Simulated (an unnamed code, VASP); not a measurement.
# AlAs in two plane-wave programs, part 3 of 3

One calculation is typed for both programs; each brings its own data sets and cutoff. How far apart do they land?

VASP 6.6.1 and the unnamed code.

So far: The starting structure; the unnamed code: elastic constants, LDA; VASP: elastic constants, LDA; Differences.

### Step 5. The unnamed code: zone-centre phonons, LDA

Level of this step: the unnamed code beside VASP: Kohn-Sham DFT, plane waves, LDA (unnamed code).

Second derivatives magnify differences that forces hide, and they need a tight electronic threshold. The cell compared in this pair holds 43.46 Å³, against 44.81 Å³ for the pair before.

File input.yaml:

```yaml
crystal:
  lattice:
    - [0.0, 2.7906090637, 2.7906090637]
    - [2.7906090637, 0.0, 2.7906090637]
    - [2.7906090637, 2.7906090637, 0.0]
  atoms:
    - { symbol: As, position: [0.75, 0.75, 0.75] }
    - { symbol: Al, position: [0.0, 0.0, 0.0] }
hamiltonian:
  xc: lda
  pseudopotentials: { kind: paw }
kpoints:
  mp_grid: { grid: [14, 14, 14] }
scf:
  occupations: { method: fixed }
phonons:
  method: dfpt
  qpoints: [[0, 0, 0]]
  dielectric: true
  rigid_motions: translations
```

On the command line:

```sh
> dft run input.yaml --threads 4 --pin off --max-ram 9216MiB --backend cpu --events-out ev --progress --plain --runs-dir out
```

Numbers of over 12 decimals in the logs are rounded to 6 here.

What it wrote:

```text
[...]
Crystal: 2 atoms, lattice volume = 43.464 Å³
Basis set: ecut = 420 eV, 869 PW (Γ), exchange–correlation on 54×54×54 points (8 copies of the dense FFT grid, shifted against one another)
Bands: 13, of which v1, the nominal top of the filled ones, is band 9 counted from 1 (8 counted from 0)
Symmetry: 24 space group operations
k-points: 428 of 2744 (irreducible under 4 space group operations, time reversal used)
[...]
405.15      1             5.2762
  optical modes at Γ + LO–TO along q̂ = [0.0000, 0.0000, 1.0000]:
      ω (cm⁻¹)  modes    IR ((D/Å)²/amu)
        369.23      2            10.5524
        405.15      1             5.2762
--- Phonons (arbitrary-q DFPT): 1 explicit q-point ---
  q = [0, 0, 0] (of the zone-centre solve; hermiticity 3.25e-7, symmetrization 1.25e-13): 0.00 0.00 0.00 369.23 369.23 369.23
  sum rule: each row above includes the acoustic sum rule's correction from the zone centre's row sums; it moved no ω² by more than (1.31 cm⁻¹)²
[key lines of the parts left out:]
SCF converged after 8 iterations
Free energy (F): -5287.484758 eV
Fermi energy:    6.592118 eV
```

Wall time 54 s (4 threads of Arm Neoverse V1, shared host); peak memory 1.1 GiB; 3.3 min of CPU time.

### Step 6. VASP: zone-centre phonons, LDA

The same cell, functional (in two slightly different forms) and mesh now go to VASP, with its own data sets and cutoff.

File INCAR:

```
SYSTEM = AlAs
PREC = Accurate
ENCUT = 500
EDIFF = 1E-08
NELM = 100
ISMEAR = 0
SIGMA = 0.03
LREAL = .FALSE.
ALGO = Normal
GGA = CA
NBANDS = 10
LORBIT = 11
LWAVE = .FALSE.
LCHARG = .FALSE.
KPAR = 4
IBRION = 8
LEPSILON = .TRUE.
LPEAD = .TRUE.
ISIF = 2
```

File POSCAR:

```
AlAs
1.0
    0.0000000000      2.7906090637      2.7906090637
    2.7906090637      0.0000000000      2.7906090637
    2.7906090637      2.7906090637      0.0000000000
As Al
1 1
Direct
    0.7500000000      0.7500000000      0.7500000000
    0.0000000000      0.0000000000      0.0000000000
```

File KPOINTS:

```
Automatic mesh
0
Gamma
14 14 14
0 0 0
```

PAW data sets: As and Al (LDA family, release 64).

On the command line:

```sh
> mpirun -np 4 vasp_std
```

What it wrote:

```text
[... set-up lines as in an earlier step ...]
 entering main loop
       N       E                     dE             d eps       ncg     rms          rms(c)
DAV:   1     0.126049603089E+02    0.12605E+02   -0.30041E+03  2104   0.580E+02
DAV:   2    -0.996534243781E+01   -0.22570E+02   -0.21412E+02  2684   0.907E+01
DAV:   3    -0.108317799274E+02   -0.86644E+00   -0.86536E+00  2636   0.185E+01
DAV:   4    -0.108370134619E+02   -0.52335E-02   -0.52332E-02  2458   0.169E+00
[...]
DAV:  11    -0.105060706997E+02   -0.13011E-05   -0.25091E-06  2482   0.958E-03    0.688E-03
DAV:  12    -0.105060703333E+02    0.36636E-06   -0.15685E-06  2258   0.512E-03    0.125E-03
DAV:  13    -0.105060703370E+02   -0.36086E-08   -0.42278E-08  2426   0.139E-03
   1 F= -.10506070E+02 E0= -.10506070E+02  d E =-.180582E-15
 Linear response reoptimize wavefunctions to high precision
DAV:   1    -0.105060703357E+02    0.12299E-08   -0.39440E-09  2266   0.301E-04
DAV:   2    -0.105060703357E+02    0.75602E-11   -0.66140E-11  1168   0.603E-05
 Linear response to external field (no local field effect), progress :
[...]
force on displaced ion       1 direction 1 : -10.085  -0.000  -0.000
 Born effective charge ion    1 direction 1 :  -2.105   0.000   0.000
 Linear response progress:
  Degree of freedom:   2/  2
       N       E                     dE             d eps       ncg     rms          rms(c)
RMM:   1    -0.709223714015E-02   -0.70922E-02    0.51397E-04 20024   0.544E-01
RMM:   2    -0.597790318983E-02    0.11143E-02   -0.53512E-04 13256   0.133E-01    0.508E-02
RMM:   3    -0.591640070118E-02    0.61502E-04   -0.93458E-06 14179   0.249E-02    0.307E-02
RMM:   4    -0.589523823988E-02    0.21162E-04   -0.15841E-05 13830   0.211E-02    0.243E-03
RMM:   5    -0.588693074722E-02    0.83075E-05   -0.12835E-07 14610   0.311E-03    0.651E-04
RMM:   6    -0.588430456716E-02    0.26262E-05   -0.30763E-08 14596   0.836E-04    0.227E-04
RMM:   7    -0.588388385354E-02    0.42071E-06   -0.22439E-07 14663   0.227E-04    0.444E-05
RMM:   8    -0.588382091232E-02    0.62941E-07    0.61712E-09 14921   0.428E-05    0.173E-05
RMM:   9    -0.588381475966E-02    0.61527E-08    0.19646E-09 14959   0.173E-05    0.237E-06
 first order change of Fermi-energy  -0.23883E-01
 force on displaced ion       2 direction 1 : -10.083   0.000   0.000
 Born effective charge ion    2 direction 1 :   2.104   0.000   0.000
 Born effective charges drift removed
 Linear response finished
```

OUTCAR, selected parts (step 6):

```text
  Total        0.6616751      0.6616751      0.6616751     -0.0000000      0.0000000     -0.0000000
  in kB       24.3909321     24.3909321     24.3909321     -0.0000000      0.0000000     -0.0000000
  external PRESSURE =      24.3909321 kB  Pullay stress =       0.0000000 kB

 POSITION                                       TOTAL-FORCE (eV/Angst)
 -----------------------------------------------------------------------------------
      4.18591      4.18591      4.18591        -0.000000     -0.000000     -0.000000
      0.00000      0.00000      0.00000         0.000000      0.000000      0.000000
 -----------------------------------------------------------------------------------
    total drift:                               -0.000000     -0.000000     -0.000000

 MACROSCOPIC STATIC DIELECTRIC TENSOR (including local field effects in DFT)
 ------------------------------------------------------
           9.296128     0.000000    -0.000000
           0.000000     9.296128     0.000000
          -0.000000     0.000000     9.296128
 ------------------------------------------------------

 MACROSCOPIC STATIC DIELECTRIC TENSOR IONIC CONTRIBUTION
 ------------------------------------------------------
           1.830953     0.000000    -0.000000
           0.000000     1.830953     0.000000
          -0.000000     0.000000     1.830953
 ------------------------------------------------------

[... 2 further parts left out ...]
```

### Step 7. Differences

What differs besides the data sets and the points named for the pairs above, as far as they apply: the cutoff is 420 eV in the unnamed code and 500 eV in VASP. Total energies have different zeros and are not compared.

Compared:

```csv
quantity,unnamed code,VASP,difference
ε∞ xx,9.31,9.30,+0.11 %
ε∞ yy,9.31,9.30,+0.11 %
ε∞ zz,9.31,9.30,+0.11 %
Born charge of As1 (mean of the diagonal) (e),-2.13,-2.11,-0.02
Born charge of Al2 (mean of the diagonal) (e),2.13,2.11,+0.02
mode 4 to 6 (cm⁻¹),369.2,371.8,-0.69 %
```

### Step 8. Looking for the cause

An all-electron run, which needs no data sets, serves as referee.

```csv
run,difference in mode 4 to 6 (%)
as above,-0.69
The unnamed code's all-electron LAPW method,-0.67
```

The further unnamed-code run took 84 s on 4 threads of Arm Neoverse V1, shared host.

### Step 9. What came out

| Quantity | Value |
| --- | --- |
| difference in C12 (elastic constants, LDA) | -3.1 % |
| difference in mode 4 to 6 (zone-centre phonons, LDA) | -0.69 % |

In words: The difference in C12 is -3.1 % (elastic constants, LDA), within the 5 % picked in this series as the mark of a large difference. For zone-centre phonons, LDA: no further run halves the difference in mode 4 to 6; only the unnamed code's side was varied. The all-electron run, which needs no data set, lies 0.67 % from VASP and 0.013 % from the unnamed code's PAW result, so it sides with the unnamed code. Differences of this kind measure data sets and numerical settings, not the functional's error against experiment.

[Lines on the potential files, build, host, timing and source positions are cut from VASP's logs without a mark.]

[Logs are printed without paths, hosts, clocks, repeated set-up lines and the standing remarks that a program may print on its own settings, such as how far it seeks lower states.]

[Hosts, paths, dates, database ids (printed as entryN), source tags and the programs' standing remarks are cut or masked in the printed files.]
